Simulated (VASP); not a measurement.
# NbPd3: the relaxed cell at several levels, part 2 of 3

Which functional gives the lattice of NbPd3 as experiment finds it, and is a dearer one worth its cost? The start is a cell from a database of measured crystal structures.

VASP 6.6.1, plane waves and PAW; the level of theory is named at each step.

Still holding for the runs below: This run has no spin polarisation. Its electron count is odd, so without a moment it is a metal by construction.

So far. Step 2 (Relaxation with PBEsol): It ends with forces that vanish by symmetry and a pressure of 0.04 GPa. The volume lies -0.4 % from that of the database's start, which holds the thermal and zero-point expansion of its experiment. The conventional cell has a = 3.876 and c = 7.958 Å.

## (3) Relaxation with LDA

This step: LDA; plane waves and PAW (Nb_sv, Pd) (VASP 6.6.1).

LDA, the lowest rung, knows the local density alone.

Input file INCAR:

```
SYSTEM = NbPd3
PREC = Accurate
ENCUT = 520
EDIFF = 1E-06
NELM = 100
ISMEAR = -1
SIGMA = 0.05
LREAL = .FALSE.
ALGO = Normal
GGA = CA
NBANDS = 27
LASPH = .TRUE.
LORBIT = 11
LWAVE = .FALSE.
LCHARG = .FALSE.
KPAR = 2
IBRION = 2
NSW = 60
ISIF = 3
EDIFFG = -0.01
```

Input file POSCAR:

```
NbPd3
1.0
   -1.9475000000      1.9475000000      3.9565000000
    1.9475000000     -1.9475000000      3.9565000000
    1.9475000000      1.9475000000     -3.9565000000
Nb Pd
1 3
Direct
    0.0000000000      0.0000000000      0.0000000000
    0.7500000000      0.2500000000      0.5000000000
    0.2500000000      0.7500000000      0.5000000000
    0.5000000000      0.5000000000      0.0000000000
```

Input file KPOINTS:

```
Automatic mesh
0
Gamma
10 10 10
0 0 0
```

PAW data sets: Nb_sv and Pd (PBE family, release 64).

On the command line:

```bash
$ mpirun -np 2 vasp_std
```

The log of the run:

```text
[banner, memory and clock lines left out]
running    2 mpi-ranks, on    1 nodes
 distrk:  each k-point on    1 cores,    2 groups
 distr:  one band on    1 cores,    1 groups

 POSCAR found type information on POSCAR NbPd
 POSCAR found :  2 types and       4 ions
 [... a notice as in an earlier step ...]

 LDA part: xc-table for (Slater(with rela. corr.)+CA(PZ))
 , standard interpolation
 POSCAR, INCAR and KPOINTS ok, starting setup
 FFT: planning ... GRIDC
 FFT: planning ... GRID_SOFT
 FFT: planning ... GRID
 WAVECAR not read
 entering main loop
       N       E                     dE             d eps       ncg     rms          rms(c)
DAV:   1     0.364526901305E+03    0.36453E+03   -0.22556E+04  5508   0.160E+03
DAV:   2    -0.178460325560E+02   -0.38237E+03   -0.37248E+03  6318   0.464E+02
DAV:   3    -0.345079195206E+02   -0.16662E+02   -0.16124E+02  7883   0.880E+01
DAV:   4    -0.354059128191E+02   -0.89799E+00   -0.89150E+00  8125   0.186E+01
DAV:   5    -0.354348534227E+02   -0.28941E-01   -0.28917E-01  7998   0.303E+00    0.166E+01
DAV:   6    -0.329745699187E+02    0.24603E+01   -0.59477E+00  7313   0.190E+01    0.586E+00
DAV:   7    -0.328051711731E+02    0.16940E+00   -0.12149E+00  8737   0.783E+00    0.257E+00
DAV:   8    -0.327906777851E+02    0.14493E-01   -0.96273E-02  5904   0.341E+00    0.182E+00
DAV:   9    -0.327830144750E+02    0.76633E-02   -0.49480E-02  6764   0.237E+00    0.290E-01
DAV:  10    -0.327819505553E+02    0.10639E-02   -0.73060E-03  6247   0.910E-01    0.123E-01
DAV:  11    -0.327817613294E+02    0.18923E-03   -0.97971E-04  9325   0.291E-01    0.510E-02
DAV:  12    -0.327817811513E+02   -0.19822E-04   -0.11145E-04  7066   0.813E-02    0.235E-02
DAV:  13    -0.327817769016E+02    0.42496E-05   -0.19506E-05  7089   0.343E-02    0.966E-03
DAV:  14    -0.327817768654E+02    0.36232E-07   -0.78400E-07  3170   0.851E-03
   1 F= -.32781777E+02 E0= -.32774253E+02  d E =-.327818E+02
 curvature:   0.00 expect dE= 0.000E+00 dE for cont linesearch  0.000E+00
 trial: gam= 0.00000 g(F)=  0.194E-47 g(S)=  0.149E+00 ort = 0.000E+00 (trialstep = 0.100E+01)
 search vector abs. value=  0.149E+00
 bond charge predicted
       N       E                     dE             d eps       ncg     rms          rms(c)
DAV:   1    -0.352825017716E+02   -0.25007E+01   -0.59537E+01  5564   0.720E+01    0.135E+01
DAV:   2    -0.334779430417E+02    0.18046E+01   -0.14641E+01  6063   0.305E+01    0.524E+00
DAV:   3    -0.327428906131E+02    0.73505E+00   -0.27870E+00  7155   0.156E+01    0.231E+00
DAV:   4    -0.326679485919E+02    0.74942E-01   -0.62391E-01  7753   0.557E+00    0.115E+00
DAV:   5    -0.326751072731E+02   -0.71587E-02   -0.59197E-02  7479   0.238E+00    0.841E-01
DAV:   6    -0.326797225723E+02   -0.46153E-02   -0.17984E-02  8324   0.125E+00    0.534E-01
DAV:   7    -0.326867025135E+02   -0.69799E-02   -0.16989E-02  9915   0.746E-01    0.211E-01
DAV:   8    -0.326869744945E+02   -0.27198E-03   -0.19212E-03  6954   0.345E-01    0.309E-02
DAV:   9    -0.326869731140E+02    0.13805E-05   -0.15557E-04  8004   0.102E-01    0.104E-02
DAV:  10    -0.326869722180E+02    0.89603E-06   -0.70883E-06  6795   0.211E-02
   2 F= -.32686972E+02 E0= -.32680135E+02  d E =0.948046E-01
[...]
3 F= -.32806331E+02 E0= -.32799033E+02  d E =-.245541E-01
[...]
4 F= -.32806337E+02 E0= -.32799043E+02  d E =-.245603E-01
[...]
5 F= -.32807506E+02 E0= -.32800239E+02  d E =-.116905E-02
[...]
6 F= -.32807676E+02 E0= -.32800424E+02  d E =-.133842E-02
 curvature:  -0.65 expect dE=-0.219E-04 dE for cont linesearch -0.158E-04
 ZBRENT: extrapolating
 opt :   1.4110  next Energy=   -32.807693 (dE=-0.136E-02)
 bond charge predicted
       N       E                     dE             d eps       ncg     rms          rms(c)
DAV:   1    -0.328078131761E+02   -0.13694E-03   -0.90147E-03  5514   0.719E-01    0.666E-02
DAV:   2    -0.328077234528E+02    0.89723E-04   -0.19905E-04  6518   0.118E-01    0.348E-02
DAV:   3    -0.328076880655E+02    0.35387E-04   -0.75399E-05  7182   0.660E-02    0.979E-03
DAV:   4    -0.328076870570E+02    0.10085E-05   -0.72337E-06  6724   0.227E-02    0.562E-03
DAV:   5    -0.328076869357E+02    0.12130E-06   -0.49143E-07  2913   0.586E-03
   7 F= -.32807687E+02 E0= -.32800442E+02  d E =-.134982E-02
 curvature:  -0.74 expect dE=-0.366E-05 dE for cont linesearch -0.390E-06
 trial: gam= 0.01312 g(F)=  0.419E-48 g(S)=  0.495E-05 ort =-0.319E-04 (trialstep = 0.974E+00)
 search vector abs. value=  0.445E-05
 reached required accuracy - stopping structural energy minimisation
```

The job ended after 7 min (2 MPI ranks of AMD EPYC 7R43, shared host; peak memory 0.51 GiB; 14 min of CPU time).

From OUTCAR (step 3):

```text
The static configuration has the point symmetry D_4h.

 Found    102 irreducible k-points:

   NELECT =      43.0000    total number of electrons

 E-fermi :  11.6007

 k-point     1 :       0.0000    0.0000    0.0000
  band No.  band energies     occupation
    ...
     16       8.6849      2.00000
     17       9.2214      2.00000
     18       9.4474      2.00000
     19      10.0693      2.00000
     20      11.2393      1.99855
     21      12.2353      0.00001
     22      12.7460      0.00000
     23      12.9880      0.00000
     24      12.9880      0.00000
     25      14.1450      0.00000
    ...

 k-point     2 :       0.1000    0.0000   -0.0000
  band No.  band energies     occupation
    ...
     16       8.6934      2.00000
     17       9.3218      2.00000
     18       9.4525      2.00000
     19      10.0125      2.00000
     20      11.0958      1.99992
     21      12.0578      0.00021
     22      12.3355      0.00000
     23      12.6264      0.00000
     24      13.0148      0.00000
     25      14.3210      0.00000
    ...

  Total        0.0138573      0.0138573      0.0051539      0.0000000     -0.0000000      0.0000000
  in kB        0.3786360      0.3786360      0.1408254      0.0000000     -0.0000000      0.0000000
  external PRESSURE =       0.2993658 kB  Pullay stress =       0.0000000 kB

  energy-cutoff  :      520.00
  volume of cell :       58.64
      direct lattice vectors                 reciprocal lattice vectors
    -1.925540247  1.925540247  3.953696640     0.000000000  0.259667385  0.126463926
     1.925540247 -1.925540247  3.953696640     0.259667385  0.000000000  0.126463926
     1.925540247  1.925540247 -3.953696640     0.259667385  0.259667385  0.000000000

 POSITION                                       TOTAL-FORCE (eV/Angst)
 -----------------------------------------------------------------------------------
      0.00000      0.00000      0.00000         0.000000      0.000000     -0.000000
     -0.00000      1.92554      1.97685        -0.000000     -0.000000      0.000000
      1.92554     -0.00000      1.97685         0.000000     -0.000000      0.000000
      0.00000      0.00000      3.95370         0.000000      0.000000     -0.000000
 -----------------------------------------------------------------------------------
    total drift:                               -0.000000      0.000000      0.000000

  FREE ENERGIE OF THE ION-ELECTRON SYSTEM (eV)
  ---------------------------------------------------
  free  energy   TOTEN  =       -32.8076869357 eV

  energy  without entropy=      -32.7931964046  energy(sigma->0) =      -32.80044167

 total charge
# of ion       s       p       d       tot
------------------------------------------
    1        2.213   6.023   2.283  10.519
    2        0.540   0.625   8.508   9.673
    3        0.540   0.625   8.508   9.673
    4        0.569   0.572   8.552   9.693
--------------------------------------------------
tot          3.862   7.846  27.850  39.558

[... 8 parts as in an earlier step ...]

[... 5 further parts left out ...]
```

The PAW data sets were made with PBE, though LDA sets exist; this is a small mismatch.

The steps of the relaxation:

| step | energy less that of the first step (eV) | largest force (eV/Å) | pressure (GPa) | volume (Å³) |
| --- | --- | --- | --- | --- |
| 1 | 0.0000 | 0.0000 | -5.37 | 60.02 |
| 2 | 0.0948 | 0.0000 | 14.09 | 55.76 |
| 3 | -0.0246 | 0.0000 | 0.01 | 58.65 |
| 4 | -0.0246 | 0.0000 | 0.09 | 58.62 |
| 5 | -0.0257 | 0.0000 | 0.03 | 58.63 |
| 6 | -0.0259 | 0.0000 | 0.05 | 58.63 |
| 7 | -0.0259 | 0.0000 | 0.03 | 58.64 |

| conventional cell, symmetrised | before | after | change |
| --- | --- | --- | --- |
| a (Å) | 3.895 | 3.851 | -1.1 % |
| b (Å) | 3.895 | 3.851 | -1.1 % |
| c (Å) | 7.913 | 7.907 | -0.1 % |
| volume (Å³/atom) | 15.01 | 14.66 | -2.3 % |

The relaxed structure:

```cif
data_structure
_symmetry_space_group_name_H-M 'P 1'
_symmetry_Int_Tables_number 1
_cell_length_a 4.8007
_cell_length_b 4.8007
_cell_length_c 4.8007
_cell_angle_alpha 132.707
_cell_angle_beta 132.707
_cell_angle_gamma 69.115
_cell_volume 58.64
loop_
_atom_site_label
_atom_site_type_symbol
_atom_site_fract_x
_atom_site_fract_y
_atom_site_fract_z
_atom_site_occupancy
Nb1 Nb 0.00000 0.00000 0.00000 1
Pd2 Pd 0.75000 0.25000 0.50000 1
Pd3 Pd 0.25000 0.75000 0.50000 1
Pd4 Pd 0.50000 0.50000 0.00000 1
```

This step gave:

| Property | Result |
| --- | --- |
| free energy (TOTEN) | -32.81 eV |
| energy at zero smearing | -32.80 eV |
| Fermi energy | 11.60 eV |
| pressure | 0.02994 GPa |
| SCF cycles over all ionic steps | 55 |

It ends at 14.66 Å³/atom, -2.3 % from the start, with 0.03 GPa left. The conventional cell has a = 3.851 and c = 7.907 Å.

## (4) Relaxation with PBE

This step: PBE; plane waves and PAW (Nb_sv, Pd) (VASP 6.6.1).

PBE, the usual starting point, adds the gradient of the density.

Changes to INCAR since step 3:

```diff
@@ -9,3 +9,3 @@
 ALGO = Normal
-GGA = CA
+GGA = PE
 NBANDS = 27
```

POSCAR is that of step 3.

KPOINTS is that of step 3.

On the command line:

```bash
$ mpirun -np 2 vasp_std
```

The log of the run:

```text
[banner, memory and clock lines left out]
running    2 mpi-ranks, on    1 nodes
[...]
LDA part: xc-table for (Slater+PW92), standard interpolation
 POSCAR, INCAR and KPOINTS ok, starting setup
[...]
entering main loop
       N       E                     dE             d eps       ncg     rms          rms(c)
DAV:   1     0.369447438406E+03    0.36945E+03   -0.22653E+04  5508   0.160E+03
DAV:   2    -0.123005708050E+02   -0.38175E+03   -0.37193E+03  6329   0.465E+02
DAV:   3    -0.286418171149E+02   -0.16341E+02   -0.15821E+02  7958   0.875E+01
DAV:   4    -0.295039171394E+02   -0.86210E+00   -0.85578E+00  8106   0.180E+01
[...]
DAV:  11    -0.275599545951E+02    0.14429E-03   -0.10075E-03  7165   0.259E-01    0.698E-02
DAV:  12    -0.275599677509E+02   -0.13156E-04   -0.14037E-04  6823   0.133E-01    0.115E-02
DAV:  13    -0.275599682597E+02   -0.50875E-06   -0.72019E-06  6433   0.280E-02
   1 F= -.27559968E+02 E0= -.27552421E+02  d E =-.275600E+02
[... from here on, the cycles between the ionic steps are left out ...]
   2 F= -.27435376E+02 E0= -.27426442E+02  d E =0.124593E+00
   3 F= -.27616947E+02 E0= -.27608985E+02  d E =-.569784E-01
   4 F= -.27616976E+02 E0= -.27609022E+02  d E =-.570081E-01
   5 F= -.27616961E+02 E0= -.27609016E+02  d E =-.569927E-01
   6 F= -.27617924E+02 E0= -.27609979E+02  d E =-.963113E-03
   7 F= -.27618147E+02 E0= -.27610205E+02  d E =-.118592E-02
   8 F= -.27618156E+02 E0= -.27610217E+02  d E =-.119529E-02
   9 F= -.27618104E+02 E0= -.27610140E+02  d E =0.526595E-04
  10 F= -.27618173E+02 E0= -.27610225E+02  d E =-.165809E-04
[...]
reached required accuracy - stopping structural energy minimisation
```

Run time: 11 min. Hardware: 2 MPI ranks; peak memory 0.56 GiB.

From OUTCAR (step 4):

```text
  Total        0.0065976      0.0065976     -0.0000625      0.0000000      0.0000000      0.0000000
  in kB        0.1696403      0.1696403     -0.0016064      0.0000000      0.0000000      0.0000000
  external PRESSURE =       0.1125581 kB  Pullay stress =       0.0000000 kB

 POSITION                                       TOTAL-FORCE (eV/Angst)
 -----------------------------------------------------------------------------------
      0.00000     -0.00000      0.00000         0.000000      0.000000     -0.000000
      0.00000      1.96502      2.01716        -0.000000     -0.000000      0.000000
      1.96502      0.00000      2.01716        -0.000000      0.000000     -0.000000
      0.00000      0.00000      4.03431         0.000000      0.000000     -0.000000
 -----------------------------------------------------------------------------------
    total drift:                               -0.000000      0.000000      0.000000

  FREE ENERGIE OF THE ION-ELECTRON SYSTEM (eV)
  ---------------------------------------------------
  free  energy   TOTEN  =       -27.6181728001 eV

  energy  without entropy=      -27.6022766308  energy(sigma->0) =      -27.61022472

[... 2 parts as in an earlier step ...]

[... 2 further parts left out ...]
[key lines of the parts left out:]
E-fermi :  10.8719
```

Relaxation path:

| step | energy less that of the first step (eV) | largest force (eV/Å) | pressure (GPa) | volume (Å³) |
| --- | --- | --- | --- | --- |
| 1 | 0.0000 | 0.0000 | 8.17 | 60.02 |
| 2 | 0.1246 | 0.0000 | -11.83 | 66.92 |
| 3 | -0.0570 | 0.0000 | -0.21 | 62.38 |
| 4 | -0.0570 | 0.0000 | -0.06 | 62.33 |
| 5 | -0.0570 | 0.0000 | 0.09 | 62.29 |
| 6 | -0.0580 | 0.0000 | 0.11 | 62.28 |
| 7 | -0.0582 | 0.0000 | 0.13 | 62.27 |
| 8 | -0.0582 | 0.0000 | 0.14 | 62.27 |
| 9 | -0.0581 | 0.0000 | -0.26 | 62.40 |
| 10 | -0.0582 | 0.0000 | 0.01 | 62.31 |

| conventional cell, symmetrised | before | after | change |
| --- | --- | --- | --- |
| a (Å) | 3.895 | 3.930 | +0.9 % |
| b (Å) | 3.895 | 3.930 | +0.9 % |
| c (Å) | 7.913 | 8.069 | +2.0 % |
| volume (Å³/atom) | 15.01 | 15.58 | +3.8 % |

Final coordinates:

```
Nb Pd
1.0
    -1.96502    1.96502    4.03431
     1.96502   -1.96502    4.03431
     1.96502    1.96502   -4.03431
Nb Pd
1 3
Direct
  0.00000 0.00000 0.00000
  0.75000 0.25000 0.50000
  0.25000 0.75000 0.50000
  0.50000 0.50000 0.00000
```

It ends at 15.58 Å³/atom, +3.8 % from the start, with 0.01 GPa left. The conventional cell has a = 3.930 and c = 8.069 Å.

## (5) Relaxation with r2SCAN

This step: r2SCAN; plane waves and PAW (Nb_sv, Pd) (VASP 6.6.1).

r2SCAN adds the kinetic-energy density, costs more than a GGA and is run with LASPH.

Changes to INCAR since step 4:

```diff
@@ -9,5 +9,5 @@
 ALGO = Normal
-GGA = PE
+METAGGA = R2SCAN
+LASPH = .TRUE.
 NBANDS = 27
-LASPH = .TRUE.
 LORBIT = 11
```

POSCAR is that of step 4.

KPOINTS is that of step 4.

On the command line:

```bash
$ mpirun -np 2 vasp_std
```

The log of the run:

```text
[banner, memory and clock lines left out]
running    2 mpi-ranks, on    1 nodes
[...]
[... a notice as in an earlier step ...]

 LDA part: xc-table for (None), standard interpolation
 POSCAR, INCAR and KPOINTS ok, starting setup
[...]
entering main loop
       N       E                     dE             d eps       ncg     rms          rms(c)
DAV:   1     0.301662301672E+03    0.30166E+03   -0.23269E+04  5508   0.165E+03
DAV:   2    -0.930085497226E+02   -0.39467E+03   -0.38442E+03  6352   0.480E+02
DAV:   3    -0.110967463834E+03   -0.17959E+02   -0.17382E+02  8083   0.919E+01
DAV:   4    -0.112010159791E+03   -0.10427E+01   -0.10332E+01  8230   0.195E+01
[...]
DAV:  13    -0.954697997505E+02    0.19881E-04   -0.11170E-04  6258   0.115E-01    0.117E-02
DAV:  14    -0.954698022082E+02   -0.24578E-05   -0.13399E-05  7223   0.283E-02    0.572E-03
DAV:  15    -0.954698014390E+02    0.76921E-06   -0.19538E-06  3311   0.125E-02
   1 F= -.95469801E+02 E0= -.95462689E+02  d E =-.954698E+02
[... from here on, the cycles between the ionic steps are left out ...]
   2 F= -.95421306E+02 E0= -.95413545E+02  d E =0.484959E-01
   3 F= -.95487039E+02 E0= -.95479733E+02  d E =-.172377E-01
   4 F= -.95487041E+02 E0= -.95479739E+02  d E =-.172397E-01
   5 F= -.95488263E+02 E0= -.95480978E+02  d E =-.122228E-02
   6 F= -.95488497E+02 E0= -.95481223E+02  d E =-.145611E-02
   7 F= -.95488518E+02 E0= -.95481250E+02  d E =-.147723E-02
[...]
reached required accuracy - stopping structural energy minimisation
```

Run time: 34 min. Hardware: 2 MPI ranks; peak memory 0.59 GiB; 68 min of CPU time.

From OUTCAR (step 5):

```text
  Total        0.0201304      0.0201304      0.0174922      0.0000000      0.0000000      0.0000000
  in kB        0.5270040      0.5270040      0.4579380      0.0000000      0.0000000      0.0000000
  external PRESSURE =       0.5039820 kB  Pullay stress =       0.0000000 kB

 POSITION                                       TOTAL-FORCE (eV/Angst)
 -----------------------------------------------------------------------------------
      0.00000      0.00000      0.00000        -0.000000     -0.000000      0.000000
      0.00000      1.95268      2.00631         0.000000     -0.000000     -0.000000
      1.95268      0.00000      2.00631         0.000000      0.000000     -0.000000
      0.00000      0.00000      4.01262        -0.000000     -0.000000      0.000000
 -----------------------------------------------------------------------------------
    total drift:                               -0.000000      0.000000      0.000000

  FREE ENERGIE OF THE ION-ELECTRON SYSTEM (eV)
  ---------------------------------------------------
  free  energy   TOTEN  =       -95.4885183837 eV

  energy  without entropy=      -95.4739812353  energy(sigma->0) =      -95.48124981

[... 2 parts as in an earlier step ...]

[... 2 further parts left out ...]
[key lines of the parts left out:]
E-fermi :  11.1075
```

(Continued in part 3 of 3.)

[Lines on the potential files, build, host, timing and source positions are cut from VASP's logs without a mark.]

[Logs are printed without paths, hosts, clocks, repeated set-up lines and the standing remarks that a program may print on its own settings, such as how far it seeks lower states.]

[Hosts, paths, dates, database ids (printed as entryN), source tags and the programs' standing remarks are cut or masked in the printed files.]

[A measured line is paired with the nearest computed mode of its activity, which favours agreement.]

[In band tables of VASP the shares of atoms and orbitals are scaled to a sum of 1 inside the atoms' spheres.]
